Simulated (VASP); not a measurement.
# AlAg3 (Cmmm) in VASP: a series of runs

AlAg3 is run at these levels: PBEsol; tasks: single point.

Program: VASP 6.6.1. These are calculated values, not measurements. Logs are shortened: lines on timing, memory, paths and dates and some standing lists are left out, and cuts for length are marked.

### Step 1. The cell of the first run

Symmetry: Cmmm, No. 65, orthorhombic system. The conventional cell has a = 3.285 Å, b = 4.551 Å, c = 8.799 Å, α = 90.00°, β = 90.00°, γ = 90.00°. Within 3.5 Å of Ag (site symmetry mm2) lie 4 Al at 2.65 to 3.08 Å and 10 Ag at 2.81 to 3.29 Å. Ag (site symmetry mmm) has 14 Ag at 2.81 to 3.29 Å within 3.7 Å. Al (site symmetry mmm) has 8 Ag at 2.65 to 3.08 Å and 6 Al at 2.81 to 3.29 Å within 3.5 Å.

### Step 2. Single point, PBEsol (16.44 Å³/atom)

Contents of INCAR:

```
  PREC = Accurate
  ENCUT = 520
  EDIFF = 1E-6
  ISMEAR = -1
  SIGMA = 0.05
  LREAL = False
  LASPH = True
  NELM = 60
  ALGO = Fast
  ISIF = 2
  LWAVE = False
  LCHARG = False
  GGA = PS
  NBANDS = 26
```

Contents of KPOINTS:

```
Automatic mesh
0
Gamma
  10 10 3
```

Contents of POSCAR:

```
AlAg3
1.0
    1.6425484362     -2.2752915118      0.0000000000
    1.6425484362      2.2752915118      0.0000000000
    0.0000000000      0.0000000000      8.7989617736
Ag Al
3 1
Direct
    0.5000000000      0.5000000000      0.2362610000
    0.0000000000      0.0000000000      0.5000000000
    0.5000000000      0.5000000000      0.7637390000
    0.0000000000      0.0000000000      0.0000000000
```

Potentials or basis: VASP PAW PBE potentials, release 64 (Ag, Al).

Run with:

```console
$ cat potpaw_PBE.64/Ag/POTCAR potpaw_PBE.64/Al/POTCAR > POTCAR
$ mpirun -np 1 vasp_std > vasp.out
```

OUTCAR:

```text
PREC = Accurate
   ENCUT = 520
   EDIFF = 1E-6
   ISMEAR = -1
   LREAL = False
   LASPH = True
   NELM = 60
   ISIF = 2
   GGA = PS

 ion  position               nearest neighbor table
   1  0.500  0.500  0.236-   4 2.65   4 2.65   2 2.84   2 2.84   4 3.08   4 3.08   2 3.25   2 3.25

   2  0.000  0.000  0.500-   1 2.84   3 2.84   1 2.84   3 2.84   1 3.25   3 3.25   1 3.25   3 3.25

   3  0.500  0.500  0.764-   4 2.65   4 2.65   2 2.84   2 2.84   4 3.08   4 3.08   2 3.25   2 3.25

   4  0.000  0.000  0.000-   1 2.65   3 2.65   1 2.65   3 2.65   1 3.08   3 3.08   1 3.08   3 3.08

  LATTYP: Found a base centered orthorhombic cell.
 ALAT       =     3.2850968724
 B/A-ratio  =     1.3852203452
 C/A-ratio  =     2.6784481905

  Lattice vectors:

 A1 = (   1.6425484362,  -2.2752915118,   0.0000000000)
 A2 = (   1.6425484362,   2.2752915118,   0.0000000000)
 A3 = (   0.0000000000,   0.0000000000,   8.7989617736)

Analysis of symmetry for initial positions (statically):
=====================================================================
 Subroutine PRICEL returns:
 Original cell was already a primitive cell.

 Routine SETGRP: Setting up the symmetry group for a
 base centered orthorhombic supercell.

 Subroutine GETGRP returns: Found  8 space group operations
 (whereof  8 operations were pure point group operations)
 out of a pool of  8 trial point group operations.

The static configuration has the point symmetry D_2h.

Analysis of symmetry for dynamics (positions and initial velocities):
=====================================================================
 Subroutine PRICEL returns:
 Original cell was already a primitive cell.

 Routine SETGRP: Setting up the symmetry group for a
 base centered orthorhombic supercell.

 Subroutine GETGRP returns: Found  8 space group operations
 (whereof  8 operations were pure point group operations)
 out of a pool of  8 trial point group operations.

The dynamic configuration has the point symmetry D_2h.

 Subroutine INISYM returns: Found  8 space group operations
 (whereof  8 operations are pure point group operations),
 and found     1 'primitive' translations

----------------------------------------------------------------------------------------

                                     Primitive cell

  volume of cell :      65.7683

  direct lattice vectors                    reciprocal lattice vectors
     1.642548436 -2.275291512  0.000000000     0.304405026 -0.219752061  0.000000000
     1.642548436  2.275291512  0.000000000     0.304405026  0.219752061  0.000000000
     0.000000000  0.000000000  8.798961774     0.000000000  0.000000000  0.113649772

  length of vectors
     2.806228221  2.806228221  8.798961774     0.375437596  0.375437596  0.113649772

  position of ions in fractional coordinates (direct lattice)
     0.500000000  0.500000000  0.236261000
     0.000000000  0.000000000  0.500000000
     0.500000000  0.500000000  0.763739000
     0.000000000  0.000000000  0.000000000

  ion indices of the primitive-cell ions
   primitive index   ion index
                 1           1
                 2           2
                 3           3
                 4           4

----------------------------------------------------------------------------------------

 KPOINTS: Automatic mesh

Automatic generation of k-mesh.
 Grid dimensions read from file:
 generate k-points for:   10   10    3

 Generating k-lattice:

  Cartesian coordinates                     Fractional coordinates (reciprocal lattice)
     0.030440503 -0.021975206  0.000000000     0.100000000 -0.000000000  0.000000000
     0.030440503  0.021975206  0.000000000    -0.000000000  0.100000000  0.000000000
     0.000000000  0.000000000  0.037883257     0.000000000  0.000000000  0.333333333

  Length of vectors
     0.037543760  0.037543760  0.037883257

  Shift w.r.t. Gamma in fractional coordinates (k-lattice)
     0.000000000  0.000000000  0.000000000

 Subroutine IBZKPT returns following result:
 ===========================================

 Found     62 irreducible k-points:

 Following reciprocal coordinates:
            Coordinates               Weight
  0.000000  0.000000  0.000000      1.000000
  0.100000 -0.000000  0.000000      4.000000
  0.200000 -0.000000  0.000000      4.000000
  0.300000 -0.000000  0.000000      4.000000
  0.400000  0.000000  0.000000      4.000000
  0.500000 -0.000000  0.000000      2.000000
[... 16 lines left out ...]
  0.300000  0.300000  0.000000      2.000000
  0.400000  0.300000  0.000000      4.000000
 [... further k-points ...]
   k-points           NKPTS =     62   k-points in BZ     NKDIM =     62   number of bands    NBANDS=     26
   number of dos      NEDOS =    301   number of ions     NIONS =      4
   total plane-waves  NPLWV =  40320
   dimension x,y,z NGX =    24 NGY =   24 NGZ =   70
   dimension x,y,z NGXF=    48 NGYF=   48 NGZF=  140
   ions per type =               3   1
   NGX,Y,Z   is equivalent  to a cutoff of  14.22, 14.22, 13.23 a.u.
   NGXF,Y,Z  is equivalent  to a cutoff of  28.44, 28.44, 26.45 a.u.
 SYSTEM =  unknown system
   PREC   = accura    normal or accurate (medium, high low for compatibility)
   ISTART =      0    job   : 0-new  1-cont  2-samecut
   ICHARG =      2    charge: 1-file 2-atom 10-const
   ISPIN  =      1    spin polarized calculation?
   LNONCOLLINEAR =      F non collinear calculations
   LSORBIT =      F    spin-orbit coupling
   LASPH  =      T    aspherical Exc in radial PAW
   ENCUT  =  520.0 eV  38.22 Ry    6.18 a.u.   5.22  5.22 16.36*2*pi/ulx,y,z
   NELM   =     60;   NELMIN=  2; NELMDL= -5     # of ELM steps
   EDIFF  = 0.1E-05   stopping-criterion for ELM
   LREAL  =      F    real-space projection
   EDIFFG = 0.1E-04   stopping-criterion for IOM
   NSW    =      0    number of steps for IOM
   IBRION =     -1    ionic relax: 0-MD 1-quasi-New 2-CG
   NFREE  =      0    steps in history (QN), initial steepest desc. (CG)
   ISIF   =      2    stress and relaxation
   ISYM   =      2    0-nonsym 1-usesym 2-fastsym
   POTIM  = 0.5000    time-step for ionic-motion
   TEBEG  =    0.0;   TEEND  =   0.0 temperature during run
   PSTRESS=    0.0 pullay stress
   NELECT =      36.0000    total number of electrons
   NUPDOWN=      -1.0000    fix difference up-down
   EMIN   =  10.00;   EMAX   =-10.00  energy-range for DOS
   EFERMI =   0.00;   METHOD = LEGACY
   ISMEAR =    -1;   SIGMA  =   0.05  broadening in eV -4-tet -1-fermi 0-gaus
   EFERMI_NEDOS =   21; number of points for ismear=-14 and -15
   IALGO  =     68    algorithm
   IMIX   =      4    mixing-type and parameters
     AMIX     =   0.40;   BMIX     =  1.00
     AMIX_MAG =   1.60;   BMIX_MAG =  1.00
  volume/ion in A,a.u.               =      16.44       110.96
  Fermi-wavevector in a.u.,A,eV,Ry     =   1.339173  2.530671 24.400486  1.793385
  Thomas-Fermi vector in A             =   2.467586
   LORBIT       =      0    0 simple, 1 ext, 2 COOP (PROOUT), +10 PAW based schemes
   GGA     = PS    functional components
   LHFCALC =     F    Hartree Fock is set to
   AEXX    =    0.0000 exact exchange contribution
   IVDW    =     0    specifies the selected vdW correction
   LEPSILON=     F    determine dielectric tensor
   LRPA    =     F    only Hartree local field effects (RPA)
 non-spin polarized calculation
 RMM-DIIS sequential band-by-band and
  energy-cutoff  :      520.00
  volume of cell :       65.77
 maximum number of plane-waves:      1794
 NGX is ok and might be reduce to    24
   NGX = 11   NGY = 11   NGZ = 33

 number of electron      36.0000003 magnetization

 Free energy of the ion-electron system (eV)
  ---------------------------------------------------
  ext. energy  EPLUGINS =         0.00000000
  ---------------------------------------------------
  free energy    TOTEN  =       -14.02769313 eV

  energy without entropy =      -14.01607962  energy(sigma->0) =      -14.02188637

 E-fermi :   8.8373     XC(G=0): -12.0440

 val. band max:        8.8210895958   @ k =   0.4000   0.2000   0.0000
 cond. band min:       8.8638772018   @ k =   0.5000   0.1000   0.0000
 fundamental gap:      0.0427876060
 Fermi energy:         8.8372510354

 k-point     1 :       0.0000    0.0000    0.0000
  band No.  band energies     occupation
      1      -1.2581      2.00000
      2       1.5462      2.00000
      3       2.0071      2.00000
      4       2.1812      2.00000
      5       2.7093      2.00000
      6       2.8048      2.00000
[... 18 lines left out ...]
     25      20.3210      0.00000
     26      22.4409      0.00000

 k-point     2 :       0.1000   -0.0000    0.0000
  band No.  band energies     occupation
      1      -1.0569      2.00000
      2       1.7636      2.00000
      3       2.1611      2.00000
      4       2.3215      2.00000
      5       2.7712      2.00000
      6       2.8634      2.00000
[... 18 lines left out ...]
     25      20.6233      0.00000
     26      20.9846      0.00000

 k-point     3 :       0.2000   -0.0000    0.0000
  band No.  band energies     occupation
      1      -0.4783      2.00000
      2       2.2040      2.00000
      3       2.3949      2.00000
      4       2.5634      2.00000
      5       3.0167      2.00000
      6       3.0891      2.00000
[... 18 lines left out ...]
     25      19.5845      0.00000
     26      20.7749      0.00000

 k-point     4 :       0.3000   -0.0000    0.0000
  band No.  band energies     occupation
      1       0.3866      2.00000
      2       2.3399      2.00000
      3       2.3762      2.00000
      4       2.6121      2.00000
      5       2.9253      2.00000
      6       3.2272      2.00000
[... 18 lines left out ...]
     25      19.6538      0.00000
     26      20.0790      0.00000
[... 496 lines left out ...]
      1      -0.2077      2.00000
      2       2.5866      2.00000
      3       2.7048      2.00000
      4       2.7592      2.00000
      5       3.4839      2.00000
      6       3.5066      2.00000
[... 18 lines left out ...]
     25      20.3263      0.00000
     26      20.5396      0.00000

 k-point    23 :       0.3000    0.3000    0.0000
  band No.  band energies     occupation
      1       2.0305      2.00000
      2       2.8034      2.00000
      3       2.9457      2.00000
      4       3.0864      2.00000
      5       3.1451      2.00000
      6       3.1496      2.00000
[... 18 lines left out ...]
     25      15.0521      0.00000
     26      15.1056      0.00000

 k-point    24 :       0.4000    0.3000    0.0000
  band No.  band energies     occupation
      1       2.3605      2.00000
      2       2.6984      2.00000
      3       2.7142      2.00000
      4       2.8381      2.00000
      5       2.9058      2.00000
      6       3.0458      2.00000
[... 18 lines left out ...]
     25      16.3720      0.00000
     26      16.7372      0.00000

 [... further k-points ...]

------------------------ aborting loop because EDIFF is reached ----------------------------------------

  FORCE on cell =-STRESS in cart. coord.  units (eV):
  Direction    XX          YY          ZZ          XY          YZ          ZX
  --------------------------------------------------------------------------------------
  -------------------------------------------------------------------------------------
  Total        0.1828991      0.2615785     -0.4394530      0.0000000      0.0000000      0.0000000
  in kB        4.4555921      6.3722965    -10.7054855      0.0000000      0.0000000      0.0000000
  external PRESSURE =       0.0408010 kB  Pullay stress =       0.0000000 kB

 VOLUME and BASIS-vectors are now :
 -----------------------------------------------------------------------------
  energy-cutoff  :      520.00
  volume of cell :       65.77
      direct lattice vectors                 reciprocal lattice vectors
     1.642548436 -2.275291512  0.000000000     0.304405026 -0.219752061  0.000000000
     1.642548436  2.275291512  0.000000000     0.304405026  0.219752061  0.000000000
     0.000000000  0.000000000  8.798961774     0.000000000  0.000000000  0.113649772

 POSITION                                       TOTAL-FORCE (eV/Angst)
 -----------------------------------------------------------------------------------
      1.64255      0.00000      2.07885         0.000000      0.000000      0.177069
      0.00000      0.00000      4.39948         0.000000     -0.000000     -0.000000
      1.64255      0.00000      6.72011        -0.000000      0.000000     -0.177069
      0.00000      0.00000      0.00000         0.000000      0.000000     -0.000000
 -----------------------------------------------------------------------------------
    total drift:                                0.000000     -0.000000     -0.000000

  FREE ENERGIE OF THE ION-ELECTRON SYSTEM (eV)
  ---------------------------------------------------
  free  energy   TOTEN  =       -14.0276931285 eV

  energy  without entropy=      -14.0160796181  energy(sigma->0) =      -14.02188637
```

Run time: 2.2 min. Hardware: 1 thread of Intel Xeon Platinum 8259CL at 2.50GHz (Skylake/Cascade Lake), shared host; peak memory 0.24 GiB.

What came out:

* Free energy: -14.0277 eV
* Pressure: 0.0 GPa
* Largest force: 0.177 eV/Å
* Band gap on the k mesh: zero (bands 18 and 19 overlap by 3.98 eV)

Forces on the atoms (eV/Å):
```
Ag   0.000  0.000  0.177
Ag   0.000  0.000  0.000
Ag   0.000  0.000 -0.177
Al   0.000  0.000  0.000
```

Caveat: the PAW data sets were made with another functional, which shifts forces and pressure a little.

### Step 3. Single point, PBEsol (16.79 Å³/atom)

This run uses another cell than the first one, of 16.79 Å³/atom.

Contents of INCAR:

```
SYSTEM = AlAg3
ALGO = Normal
EDIFF = 1E-7
ENCUT = 520
GGA = PS
ISIF = 2
ISMEAR = -1
LASPH = .True.
LCHARG = .False.
LREAL = .False.
LWAVE = .False.
NBANDS = 26
NELM = 80
PREC = Accurate
SIGMA = 0.05
```

Contents of KPOINTS:

```
k-points
0
Gamma
  10 10 3
  0 0 0
```

Contents of POSCAR:

```
AlAg3
1.0
    1.6541160598     -2.2913152194      0.0000000000
    1.6541160598      2.2913152194      0.0000000000
    0.0000000000      0.0000000000      8.8609283347
Ag Al
3 1
Direct
    0.5000000000      0.5000000000      0.2362610000
    0.0000000000      0.0000000000      0.5000000000
    0.5000000000      0.5000000000      0.7637390000
    0.0000000000      0.0000000000      0.0000000000
```

Potentials or basis: VASP PAW PBE potentials, release 64 (Ag, Al).

Run with:

```console
$ cat potpaw_PBE.64/Ag/POTCAR potpaw_PBE.64/Al/POTCAR > POTCAR
$ mpirun -np 1 vasp_std > vasp.out
```

Run time: 2.2 min. Hardware: 1 thread of Intel Xeon Platinum 8259CL at 2.50GHz (Skylake/Cascade Lake), shared host; peak memory 0.24 GiB.

It converged, with:

```
Free energy            : -14.0185 eV
Pressure               : -2.2 GPa
Largest force          : 0.162 eV/Å
Band gap on the k mesh : zero (bands 18 and 19 overlap by 3.93 eV)
```

Forces in eV/Å, atoms in the order of the input:
```
Ag   0.000  0.000  0.162
Ag   0.000  0.000  0.000
Ag   0.000  0.000 -0.162
Al   0.000  0.000  0.000
```

Stress tensor (GPa, compression positive):
```
-1.91  0.00  0.00
 0.00 -1.50  0.00
 0.00  0.00 -3.18
```

Levels at points of the mesh, in eV from the Fermi level:
```tsv
k point	band 16	band 17	band 18	band 19	band 20	band 21
(0.00, 0.00, 0.00)	-3.61	-3.48	-3.33	-1.14	2.41	9.22
(0.50, 0.00, 0.00)	-2.58	-2.20	-1.38	-0.19	1.52	1.84
(0.50, 0.50, 0.00)	-2.30	-0.61	1.51	2.02	3.09	3.15
```

Caveat: the PAW data sets were made with another functional, which shifts forces and pressure a little.

### Step 4. Single point, PBEsol (17.14 Å³/atom)

This run uses another cell than the first one, of 17.14 Å³/atom.

Contents of INCAR:

```
PREC = Accurate
ENCUT = 520
EDIFF = 1E-7
ISMEAR = -1
SIGMA = 0.05
LREAL = F
LASPH = T
NELM = 60
ALGO = Fast
ISIF = 2
LWAVE = F
LCHARG = F
GGA = PS
NBANDS = 26
```

Contents of KPOINTS:

```
Automatic mesh
0
Gamma
  10 10 3
```

Contents of POSCAR:

```
AlAg3
1.0
    1.6655241173     -2.3071178927      0.0000000000
    1.6655241173      2.3071178927      0.0000000000
    0.0000000000      0.0000000000      8.9220401164
Ag Al
3 1
Direct
    0.5000000000      0.5000000000      0.2362610000
    0.0000000000      0.0000000000      0.5000000000
    0.5000000000      0.5000000000      0.7637390000
    0.0000000000      0.0000000000      0.0000000000
```

Run with:

```console
$ cat potpaw_PBE.64/Ag/POTCAR potpaw_PBE.64/Al/POTCAR > POTCAR
$ mpirun -np 1 vasp_std > vasp.out
```

Run time: 2.2 min. Hardware: 1 thread of Intel Xeon Platinum 8259CL at 2.50GHz (Skylake/Cascade Lake), shared host; peak memory 0.25 GiB.

Results (log left out):

| Item | Value |
| --- | --- |
| Free energy | -13.9916 eV |
| Pressure | -4.1 GPa |
| Largest force | 0.149 eV/Å |
| Band gap on the k mesh | zero (bands 18 and 19 overlap by 3.89 eV) |

Forces on the atoms (eV/Å):
```
Ag   0.000  0.000  0.149
Ag   0.000  0.000  0.000
Ag   0.000  0.000 -0.149
Al   0.000  0.000  0.000
```

Stress tensor (GPa, compression positive):
```
-3.93  0.00  0.00
 0.00 -3.32  0.00
 0.00  0.00 -5.00
```

Levels at points of the mesh, in eV from the Fermi level:
```
           k point  band 16  band 17  band 18  band 19  band 20  band 21
(0.00, 0.00, 0.00)    -3.57    -3.45    -3.30    -1.08     2.34     9.11
(0.50, 0.00, 0.00)    -2.54    -2.21    -1.32    -0.17     1.49     1.79
(0.50, 0.50, 0.00)    -2.24    -0.65     1.53     2.01     3.05     3.08
```

Caveat: the cell stands under tension; the PAW data sets were made with another functional, which shifts forces and pressure a little.

### Step 5. The runs side by side

| cell | gap on the mesh (eV) | pressure (GPa) | largest force (eV/Å) |
| --- | --- | --- | --- |
| a = 2.806, b = 2.806, c = 8.799 Å, angles 90.0, 90.0, 108.3°, 4 atoms | none | 0.0 | 0.18 |
| a = 2.826, b = 2.826, c = 8.861 Å, angles 90.0, 90.0, 108.3°, 4 atoms | none | -2.2 | 0.16 |
| a = 2.845, b = 2.845, c = 8.922 Å, angles 90.0, 90.0, 108.3°, 4 atoms | none | -4.1 | 0.15 |

Alike in all rows: task single point; level PBEsol; potentials or basis VASP PAW PBE potentials, release 64 (Ag, Al); no spin polarisation; k mesh 10 × 10 × 3; cutoff (eV) 520; smearing fermi-dirac 0.05 eV.

Caveats: the PAW data sets were made with another functional, which shifts forces and pressure a little; the cell stands under tension (at least some runs).

Absolute energies hang on the potentials; compare differences alone.

The gap in the log of VASP goes by the Fermi energy; the results here count the filled bands.